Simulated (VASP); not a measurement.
# HfO2: what each functional gives, and what it costs

Aim: the band gap of HfO2 at many levels of theory on one cell, with the cost of each. The levels: LDA, PBEsol, PBE, r2SCAN, TB-mBJ, AM05, BLYP, HSE06, PBE + SOC and TB-mBJ + SOC. The start is a cell from a database of measured crystal structures.

Calculated with VASP 6.6.1; LDA; plane waves and PAW (Hf_pv, O), in the first sound run; inputs show where later runs differ.

Most raw output is cut from this account.

## Step 1: Starting point

The structure is monoclinic, space group P2_1/c (No. 14). Conventional cell: a = 5.118 Å, b = 5.186 Å, c = 5.284 Å, α = 90.00°, β = 99.35°, γ = 90.00°. Nearest to Hf lie 7 O at 2.03 to 2.25 Å. O has 4 Hf at 2.14 to 2.25 Å nearest. Nearest to O lie 3 Hf at 2.03 to 2.12 Å. Farther neighbours and most contacts between anions are not listed.

Structure file:

```
Hf O
1.0
     5.11800    0.00000    0.00000
     0.00000    5.18570    0.00000
    -0.85866    0.00000    5.21387
Hf O
4 8
Cartesian
  1.2314 0.2059 1.0845
  3.4573 2.7987 1.5224
  3.0279 4.9798 4.1294
  0.8021 2.3870 3.6914
  1.8842 3.9313 2.5032
  2.8045 1.3384 0.1038
  2.3751 1.2544 2.7107
  1.4549 3.8473 5.1101
  0.0821 1.7196 1.8076
  4.6066 4.3124 0.7993
  4.1773 3.4661 3.4062
  -0.3473 0.8733 4.4146
```

## Step 2: Bands with LDA, k 3×3×3

The mesh alone shows little of the dispersion and can miss band extrema, so KPOINTS_OPT adds a path through the symmetry points after the self-consistent cycle. LDA, the lowest rung, knows the local density alone.

The input, INCAR:

```
SYSTEM = HfO2
PREC = Accurate
ENCUT = 520
EDIFF = 1E-06
NELM = 100
ISMEAR = 0
SIGMA = 0.02
LREAL = .FALSE.
ALGO = Normal
GGA = CA
NBANDS = 72
LASPH = .TRUE.
LORBIT = 11
LWAVE = .FALSE.
LCHARG = .FALSE.
KPAR = 2
NCORE = 4
```

The input, POSCAR:

```
HfO2
1.0
    5.1180000000      0.0000000000      0.0000000000
    0.0000000000      5.1857000000      0.0000000000
   -0.8586630598      0.0000000000      5.2138671406
Hf O
4 8
Direct
    0.2755000000      0.0397000000      0.2080000000
    0.7245000000      0.5397000000      0.2920000000
    0.7245000000      0.9603000000      0.7920000000
    0.2755000000      0.4603000000      0.7080000000
    0.4487000000      0.7581000000      0.4801000000
    0.5513000000      0.2581000000      0.0199000000
    0.5513000000      0.2419000000      0.5199000000
    0.4487000000      0.7419000000      0.9801000000
    0.0742000000      0.3316000000      0.3467000000
    0.9258000000      0.8316000000      0.1533000000
    0.9258000000      0.6684000000      0.6533000000
    0.0742000000      0.1684000000      0.8467000000
```

The input, KPOINTS:

```
Automatic mesh
0
Gamma
3 3 3
0 0 0
```

The input, KPOINTS_OPT:

```
Line mode
12
Line-mode
Reciprocal
  0.00000000   0.00000000   0.00000000 GAMMA
  0.00000000   0.00000000   0.50000000 Y

  0.00000000   0.00000000   0.50000000 Y
 -0.43273102   0.00000000   0.57260065 H

 -0.43273102   0.00000000   0.57260065 H
 -0.50000000   0.00000000   0.50000000 C

 -0.50000000   0.00000000   0.50000000 C
 -0.50000000   0.50000000   0.50000000 E

 -0.50000000   0.50000000   0.50000000 E
 -0.56726898   0.50000000   0.42739935 M1

 -0.56726898   0.50000000   0.42739935 M1
 -0.50000000   0.50000000   0.00000000 A

 -0.50000000   0.50000000   0.00000000 A
 -0.50000000   0.00000000   0.00000000 X

 -0.50000000   0.00000000   0.00000000 X
 -0.56726898   0.00000000   0.42739935 H1

 -0.43273102   0.50000000   0.57260065 M
  0.00000000   0.50000000   0.50000000 D

  0.00000000   0.50000000   0.50000000 D
  0.00000000   0.50000000   0.00000000 Z

  0.00000000   0.00000000   0.50000000 Y
  0.00000000   0.50000000   0.50000000 D
```

Potentials, in the order of the species: Hf_pv and O (PBE family, release 64).

Run with:

```sh
$ mpirun -np 8 vasp_std
```

Elapsed: 2.3 min, on 8 MPI ranks of Intel Xeon Platinum 8259CL at 2.50GHz (Skylake/Cascade Lake), shared host; peak memory 1.5 GiB.

Spin-orbit coupling is off here; it can split and shift levels that hold much weight on Hf by tenths of an eV or more. Harder data sets than Hf_pv exist (the GW ones), and pressures, volumes and forces can shift noticeably with them. The PAW data sets were made with PBE, though LDA sets exist; this is a small mismatch. At this level the cell is under a tension of 9.8 GPa, so at these settings it is away from equilibrium.

Numbers from this step:

```
SCF cycles                             : 14
electrons                              : 88
bands                                  : 72
irreducible k-points                   : 10
symmetry operations                    : 4
free energy (TOTEN)                    : -133.0906 eV
Fermi energy                           : 2.869 eV
pressure                               : -9.795 GPa
metallic, judged on the points sampled : no
least gap on mesh and path             : 3.931 eV
least direct gap on mesh and path      : 4.004 eV
valence top at k                       : 0, 0, 0
conduction bottom at k                 : -0.5, 0, 0
least direct gap at k                  : -0.5183, 0, 0.1166
```

Electronic bands along the path, in eV, zero at the valence-band top; v1 is the highest filled band, c1 the lowest empty one:

```csv
point,v4,v3,v2,v1,c1,c2,c3,c4
Γ,-0.55,-0.52,-0.17,0.00,4.35,4.93,5.12,5.34
0.55 of the way,-0.76,-0.61,-0.38,-0.26,4.46,4.79,4.94,5.35
Y,-0.81,-0.81,-0.49,-0.49,4.62,4.62,5.07,5.07
0.45 of the way,-0.91,-0.78,-0.52,-0.37,4.36,4.61,5.02,5.21
H,-1.07,-0.76,-0.65,-0.35,4.16,4.37,5.30,5.43
0.45 of the way,-1.05,-0.85,-0.60,-0.42,4.20,4.31,5.35,5.44
C,-0.98,-0.98,-0.50,-0.50,4.26,4.26,5.40,5.40
0.45 of the way,-0.85,-0.85,-0.62,-0.62,4.27,4.27,5.29,5.29
E,-1.04,-1.04,-0.75,-0.75,4.42,4.42,5.13,5.13
0.45 of the way,-1.04,-1.04,-0.74,-0.74,4.42,4.42,5.14,5.14
M1,-1.03,-1.03,-0.72,-0.72,4.44,4.44,5.16,5.16
0.45 of the way,-1.05,-1.05,-0.69,-0.69,4.57,4.57,5.14,5.14
A,-0.90,-0.90,-0.59,-0.59,4.67,4.67,5.11,5.11
0.45 of the way,-0.96,-0.65,-0.64,-0.39,4.31,4.60,5.10,5.34
X,-0.69,-0.58,-0.49,-0.09,3.93,4.99,5.08,5.13
0.45 of the way,-0.85,-0.84,-0.52,-0.05,3.99,4.74,5.09,5.32
H1,-1.07,-0.76,-0.65,-0.35,4.16,4.37,5.30,5.43
jump to M,-1.03,-1.03,-0.72,-0.72,4.44,4.44,5.16,5.16
0.45 of the way,-0.95,-0.95,-0.64,-0.64,4.53,4.53,5.24,5.24
D,-0.92,-0.92,-0.63,-0.63,4.81,4.81,4.95,4.95
0.45 of the way,-0.80,-0.80,-0.54,-0.54,4.89,4.89,5.11,5.11
Z,-0.81,-0.81,-0.42,-0.42,4.94,4.94,5.43,5.43
jump to Y,-0.81,-0.81,-0.49,-0.49,4.62,4.62,5.07,5.07
0.45 of the way,-0.80,-0.80,-0.59,-0.59,4.67,4.67,5.15,5.15
D,-0.92,-0.92,-0.63,-0.63,4.81,4.81,4.95,4.95
```

Of the projections kept (Hf, O), the largest for each band there, as a share of the weight inside these atoms' spheres; weight between the spheres isn't counted:

| point | v4 | v3 | v2 | v1 | c1 | c2 | c3 | c4 |
| --- | --- | --- | --- | --- | --- | --- | --- | --- |
| Γ | O 0.92 | O 0.88 | O 0.92 | O 0.99 | Hf 0.94 | Hf 0.98 | Hf 0.84 | Hf 0.90 |
| Y | O 0.84 | O 0.84 | O 0.92 | O 0.92 | Hf 0.84 | Hf 0.84 | Hf 0.94 | Hf 0.94 |
| H | O 0.85 | O 0.94 | O 0.86 | O 0.93 | Hf 0.87 | Hf 0.88 | Hf 0.84 | Hf 0.85 |
| C | O 0.88 | O 0.88 | O 0.91 | O 0.91 | Hf 0.88 | Hf 0.88 | Hf 0.82 | Hf 0.82 |
| E | O 0.83 | O 0.83 | O 0.86 | O 0.86 | Hf 0.85 | Hf 0.85 | Hf 0.91 | Hf 0.91 |
| M1 | O 0.83 | O 0.83 | O 0.87 | O 0.87 | Hf 0.85 | Hf 0.85 | Hf 0.91 | Hf 0.91 |

Force by atom:

```
atom  x (eV/Å)  y (eV/Å)  z (eV/Å)   size
 Hf1     0.143     0.098    -0.031  0.176
 Hf2    -0.143     0.098     0.031  0.176
 Hf3    -0.143    -0.098     0.031  0.176
 Hf4     0.143    -0.098    -0.031  0.176
  O5     0.024    -0.038    -0.083  0.094
  O6    -0.024    -0.038     0.083  0.094
  O7    -0.024     0.038     0.083  0.094
  O8     0.024     0.038    -0.083  0.094
  O9    -0.373     0.192    -0.005  0.420
 O10     0.373     0.192     0.005  0.420
 O11     0.373    -0.192     0.005  0.420
 O12    -0.373    -0.192    -0.005  0.420
```

The gap is 3.93 eV, indirect, from Γ to X.

## Step 3: Bands with PBEsol, k 3×3×3

This step: PBEsol; plane waves and PAW (Hf_pv, O) (VASP 6.6.1).

PBEsol restores the gradient expansion of exchange and is tuned for the cells of solids.

INCAR, as its differences from that of step 2:

```diff
@@ -9,3 +9,3 @@
 ALGO = Normal
-GGA = CA
+GGA = PS
 NBANDS = 72
```

POSCAR is that of step 2.

KPOINTS is that of step 2.

KPOINTS_OPT is that of step 2.

Run with:

```sh
$ mpirun -np 8 vasp_std
```

Run time: 2.2 min. Hardware: 8 MPI ranks; peak memory 1.6 GiB.

The PAW data sets were made with PBE, which is usual practice but a small mismatch for other functionals. At this level the cell is under a tension of 4.6 GPa, so at these settings it is away from equilibrium.

This step gave:

| Property | Result |
| --- | --- |
| SCF cycles | 15 |
| free energy (TOTEN) | -127.3127 eV |
| Fermi energy | 3.068 eV |
| pressure | -4.602 GPa |
| least gap on mesh and path | 4.009 eV |
| least direct gap on mesh and path | 4.082 eV |

Electronic bands along the path, in eV, zero at the valence-band top; v1 is the highest filled band, c1 the lowest empty one:

```csv
point,v4,v3,v2,v1,c1,c2,c3,c4
Γ,-0.55,-0.52,-0.17,0.00,4.44,5.02,5.20,5.42
0.55 of the way,-0.75,-0.61,-0.38,-0.26,4.55,4.88,5.02,5.43
Y,-0.81,-0.81,-0.49,-0.49,4.71,4.71,5.15,5.15
0.45 of the way,-0.92,-0.78,-0.52,-0.37,4.44,4.69,5.10,5.29
H,-1.07,-0.76,-0.65,-0.35,4.25,4.45,5.37,5.50
0.45 of the way,-1.05,-0.85,-0.59,-0.42,4.28,4.40,5.42,5.50
C,-0.98,-0.98,-0.50,-0.50,4.34,4.34,5.47,5.47
0.45 of the way,-0.86,-0.86,-0.61,-0.61,4.36,4.36,5.36,5.36
E,-1.04,-1.04,-0.75,-0.75,4.50,4.50,5.21,5.21
0.45 of the way,-1.04,-1.04,-0.74,-0.74,4.51,4.51,5.21,5.21
M1,-1.03,-1.03,-0.72,-0.72,4.52,4.52,5.24,5.24
0.45 of the way,-1.05,-1.05,-0.69,-0.69,4.64,4.64,5.22,5.22
A,-0.89,-0.89,-0.59,-0.59,4.74,4.74,5.19,5.19
0.45 of the way,-0.96,-0.65,-0.64,-0.38,4.38,4.68,5.18,5.42
X,-0.69,-0.57,-0.49,-0.09,4.01,5.07,5.16,5.20
0.45 of the way,-0.84,-0.84,-0.52,-0.05,4.07,4.82,5.17,5.40
H1,-1.07,-0.76,-0.65,-0.35,4.25,4.45,5.37,5.50
jump to M,-1.03,-1.03,-0.72,-0.72,4.52,4.52,5.24,5.24
0.45 of the way,-0.95,-0.95,-0.64,-0.64,4.61,4.61,5.32,5.32
D,-0.92,-0.92,-0.63,-0.63,4.89,4.89,5.04,5.04
0.45 of the way,-0.79,-0.79,-0.54,-0.54,4.97,4.97,5.19,5.19
Z,-0.80,-0.80,-0.42,-0.42,5.01,5.01,5.51,5.51
jump to Y,-0.81,-0.81,-0.49,-0.49,4.71,4.71,5.15,5.15
0.45 of the way,-0.80,-0.80,-0.59,-0.59,4.76,4.76,5.23,5.23
D,-0.92,-0.92,-0.63,-0.63,4.89,4.89,5.04,5.04
```

Of the projections kept (Hf, O), the largest for each band there, as a share of the weight inside these atoms' spheres; weight between the spheres isn't counted:

```
point      v4      v3      v2      v1       c1       c2       c3       c4
    Γ  O 0.92  O 0.88  O 0.92  O 1.00  Hf 0.94  Hf 0.98  Hf 0.84  Hf 0.90
    Y  O 0.84  O 0.84  O 0.92  O 0.92  Hf 0.84  Hf 0.84  Hf 0.94  Hf 0.94
    H  O 0.85  O 0.94  O 0.86  O 0.93  Hf 0.87  Hf 0.88  Hf 0.85  Hf 0.85
    C  O 0.88  O 0.88  O 0.91  O 0.91  Hf 0.88  Hf 0.88  Hf 0.83  Hf 0.83
    E  O 0.83  O 0.83  O 0.86  O 0.86  Hf 0.85  Hf 0.85  Hf 0.91  Hf 0.91
   M1  O 0.83  O 0.83  O 0.87  O 0.87  Hf 0.85  Hf 0.85  Hf 0.91  Hf 0.91
```

Force by atom:

| atom | x (eV/Å) | y (eV/Å) | z (eV/Å) | size |
| --- | --- | --- | --- | --- |
| Hf1 | 0.160 | 0.071 | -0.010 | 0.175 |
| Hf2 | -0.160 | 0.071 | 0.010 | 0.175 |
| Hf3 | -0.160 | -0.071 | 0.010 | 0.175 |
| Hf4 | 0.160 | -0.071 | -0.010 | 0.175 |
| O5 | -0.038 | -0.037 | -0.079 | 0.095 |
| O6 | 0.038 | -0.037 | 0.079 | 0.095 |
| O7 | 0.038 | 0.037 | 0.079 | 0.095 |
| O8 | -0.038 | 0.037 | -0.079 | 0.095 |
| O9 | -0.383 | 0.193 | -0.052 | 0.432 |
| O10 | 0.383 | 0.193 | 0.052 | 0.432 |
| O11 | 0.383 | -0.193 | 0.052 | 0.432 |
| O12 | -0.383 | -0.193 | -0.052 | 0.432 |

The gap is 4.01 eV, indirect, from Γ to X. Against LDA that is +0.08 eV; the cost is about the same.

## Step 4: Bands with PBE, k 3×3×3

This step: PBE; plane waves and PAW (Hf_pv, O) (VASP 6.6.1).

PBE, the usual starting point, adds the gradient of the density.

INCAR, as its differences from that of step 3:

```diff
@@ -9,3 +9,3 @@
 ALGO = Normal
-GGA = PS
+GGA = PE
 NBANDS = 72
```

POSCAR is that of step 3.

KPOINTS is that of step 3.

KPOINTS_OPT is that of step 3.

Run with:

```sh
$ mpirun -np 8 vasp_std
```

It took 2.1 min on 8 MPI ranks; peak memory 1.5 GiB; 13 min of CPU time.

At this level the cell is under a pressure of 2.7 GPa, so at these settings it is away from equilibrium.

The electronic bands at the labelled points (eV, zero at the valence-band top; v1 is the highest filled band, c1 the lowest empty one):

```csv
point,v4,v3,v2,v1,c1,c2,c3,c4
Γ,-0.54,-0.52,-0.17,0.00,4.54,5.10,5.28,5.50
0.55 of the way,-0.74,-0.60,-0.38,-0.26,4.65,4.96,5.11,5.51
Y,-0.81,-0.81,-0.49,-0.49,4.79,4.79,5.23,5.23
0.45 of the way,-0.91,-0.77,-0.51,-0.37,4.53,4.78,5.18,5.36
H,-1.06,-0.75,-0.64,-0.35,4.34,4.54,5.45,5.58
0.45 of the way,-1.04,-0.84,-0.59,-0.41,4.38,4.49,5.50,5.58
C,-0.96,-0.96,-0.50,-0.50,4.43,4.43,5.55,5.55
0.45 of the way,-0.85,-0.85,-0.61,-0.61,4.45,4.45,5.45,5.45
E,-1.03,-1.03,-0.74,-0.74,4.60,4.60,5.30,5.30
0.45 of the way,-1.03,-1.03,-0.73,-0.73,4.61,4.61,5.31,5.31
M1,-1.02,-1.02,-0.71,-0.71,4.62,4.62,5.33,5.33
0.45 of the way,-1.04,-1.04,-0.68,-0.68,4.74,4.74,5.31,5.31
A,-0.89,-0.89,-0.58,-0.58,4.83,4.83,5.28,5.28
0.45 of the way,-0.94,-0.65,-0.63,-0.38,4.48,4.77,5.26,5.50
X,-0.69,-0.56,-0.49,-0.09,4.11,5.15,5.24,5.28
0.45 of the way,-0.84,-0.84,-0.52,-0.05,4.17,4.91,5.25,5.48
H1,-1.06,-0.75,-0.64,-0.35,4.34,4.54,5.45,5.58
jump to M,-1.02,-1.02,-0.71,-0.71,4.62,4.62,5.33,5.33
0.45 of the way,-0.94,-0.94,-0.63,-0.63,4.71,4.71,5.40,5.40
D,-0.91,-0.91,-0.62,-0.62,4.98,4.98,5.13,5.13
0.45 of the way,-0.79,-0.79,-0.53,-0.53,5.05,5.05,5.28,5.28
Z,-0.79,-0.79,-0.42,-0.42,5.10,5.10,5.58,5.58
jump to Y,-0.81,-0.81,-0.49,-0.49,4.79,4.79,5.23,5.23
0.45 of the way,-0.79,-0.79,-0.58,-0.58,4.85,4.85,5.31,5.31
D,-0.91,-0.91,-0.62,-0.62,4.98,4.98,5.13,5.13
```

Of the projections kept (Hf, O), the largest for each band there, as a share of the weight inside these atoms' spheres; weight between the spheres isn't counted:

| point | v4 | v3 | v2 | v1 | c1 | c2 | c3 | c4 |
| --- | --- | --- | --- | --- | --- | --- | --- | --- |
| Γ | O 0.92 | O 0.88 | O 0.92 | O 1.00 | Hf 0.95 | Hf 0.98 | Hf 0.85 | Hf 0.90 |
| Y | O 0.84 | O 0.84 | O 0.93 | O 0.93 | Hf 0.85 | Hf 0.85 | Hf 0.95 | Hf 0.95 |
| H | O 0.85 | O 0.94 | O 0.86 | O 0.93 | Hf 0.88 | Hf 0.89 | Hf 0.85 | Hf 0.85 |
| C | O 0.88 | O 0.88 | O 0.91 | O 0.91 | Hf 0.88 | Hf 0.88 | Hf 0.83 | Hf 0.83 |
| E | O 0.84 | O 0.84 | O 0.86 | O 0.86 | Hf 0.86 | Hf 0.86 | Hf 0.92 | Hf 0.92 |
| M1 | O 0.83 | O 0.83 | O 0.87 | O 0.87 | Hf 0.85 | Hf 0.85 | Hf 0.92 | Hf 0.92 |

The gap is 4.11 eV, indirect, from Γ to X. Against LDA that is +0.18 eV; the cost is about the same.

## Step 5: Bands with r2SCAN, k 3×3×3

This step: r2SCAN; plane waves and PAW (Hf_pv, O) (VASP 6.6.1).

r2SCAN adds the kinetic-energy density, costs more than a GGA and is run with LASPH.

INCAR, as its differences from that of step 4:

```diff
@@ -9,5 +9,5 @@
 ALGO = Normal
-GGA = PE
+METAGGA = R2SCAN
+LASPH = .TRUE.
 NBANDS = 72
-LASPH = .TRUE.
 LORBIT = 11
```

POSCAR is that of step 4.

KPOINTS is that of step 4.

KPOINTS_OPT is that of step 4.

Run with:

```sh
$ mpirun -np 8 vasp_std
```

Run time: 5.5 min. Hardware: 8 MPI ranks; peak memory 1.7 GiB; 35 min of CPU time.

At this level the cell is under a tension of 3.1 GPa, so at these settings it is away from equilibrium.

Electronic bands along the path, in eV, zero at the valence-band top; v1 is the highest filled band, c1 the lowest empty one:

```
          point     v4     v3     v2     v1    c1    c2    c3    c4
              Γ  -0.56  -0.55  -0.19   0.00  5.04  5.63  5.78  6.02
0.55 of the way  -0.76  -0.64  -0.40  -0.26  5.13  5.46  5.63  6.03
              Y  -0.86  -0.86  -0.50  -0.50  5.28  5.28  5.75  5.75
0.45 of the way  -0.96  -0.81  -0.52  -0.39  5.03  5.28  5.69  5.88
              H  -1.10  -0.76  -0.67  -0.36  4.83  5.04  5.96  6.10
0.45 of the way  -1.07  -0.86  -0.60  -0.42  4.87  4.99  6.01  6.10
              C  -1.00  -1.00  -0.51  -0.51  4.93  4.93  6.07  6.07
0.45 of the way  -0.88  -0.88  -0.62  -0.62  4.95  4.95  5.96  5.96
              E  -1.06  -1.06  -0.76  -0.76  5.09  5.09  5.81  5.81
0.45 of the way  -1.06  -1.06  -0.76  -0.76  5.10  5.10  5.81  5.81
             M1  -1.05  -1.05  -0.73  -0.73  5.11  5.11  5.84  5.84
0.45 of the way  -1.07  -1.07  -0.70  -0.70  5.23  5.23  5.81  5.81
              A  -0.92  -0.92  -0.60  -0.60  5.32  5.32  5.79  5.79
0.45 of the way  -0.97  -0.68  -0.65  -0.38  4.97  5.28  5.78  6.01
              X  -0.72  -0.58  -0.51  -0.09  4.62  5.67  5.76  5.81
0.45 of the way  -0.88  -0.87  -0.54  -0.06  4.67  5.42  5.77  6.00
             H1  -1.10  -0.76  -0.67  -0.36  4.83  5.04  5.96  6.10
      jump to M  -1.05  -1.05  -0.73  -0.73  5.11  5.11  5.84  5.84
0.45 of the way  -0.98  -0.98  -0.66  -0.66  5.20  5.20  5.91  5.91
              D  -0.93  -0.93  -0.65  -0.65  5.48  5.48  5.63  5.63
0.45 of the way  -0.82  -0.82  -0.56  -0.56  5.55  5.55  5.79  5.79
              Z  -0.81  -0.81  -0.45  -0.45  5.61  5.61  6.10  6.10
      jump to Y  -0.86  -0.86  -0.50  -0.50  5.28  5.28  5.75  5.75
0.45 of the way  -0.82  -0.82  -0.60  -0.60  5.33  5.33  5.82  5.82
              D  -0.93  -0.93  -0.65  -0.65  5.48  5.48  5.63  5.63
```

Of the projections kept (Hf, O), the largest for each band there, as a share of the weight inside these atoms' spheres; weight between the spheres isn't counted:

```
point      v4      v3      v2      v1       c1       c2       c3       c4
    Γ  O 0.92  O 0.89  O 0.92  O 1.00  Hf 0.95  Hf 0.98  Hf 0.86  Hf 0.91
    Y  O 0.84  O 0.84  O 0.93  O 0.93  Hf 0.86  Hf 0.86  Hf 0.95  Hf 0.95
    H  O 0.85  O 0.94  O 0.87  O 0.93  Hf 0.89  Hf 0.89  Hf 0.86  Hf 0.86
    C  O 0.88  O 0.88  O 0.92  O 0.92  Hf 0.89  Hf 0.89  Hf 0.84  Hf 0.84
    E  O 0.84  O 0.84  O 0.86  O 0.86  Hf 0.87  Hf 0.87  Hf 0.92  Hf 0.92
   M1  O 0.84  O 0.84  O 0.87  O 0.87  Hf 0.87  Hf 0.87  Hf 0.92  Hf 0.92
```

The gap is 4.62 eV, indirect, from Γ to X. Against LDA that is +0.69 eV; this run took 2.4 times the core time.

(Part 1 of 3 ends here.)

[Lines on the potential files, build, host, timing and source positions are cut from VASP's logs without a mark.]

[Logs are printed without paths, hosts, clocks, repeated set-up lines and the standing remarks that a program may print on its own settings, such as how far it seeks lower states.]

[Hosts, paths, dates, database ids (printed as entryN), source tags and the programs' standing remarks are cut or masked in the printed files.]

[A measured line is paired with the nearest computed mode of its activity, which favours agreement.]

[In band tables of VASP the shares of atoms and orbitals are scaled to a sum of 1 inside the atoms' spheres.]
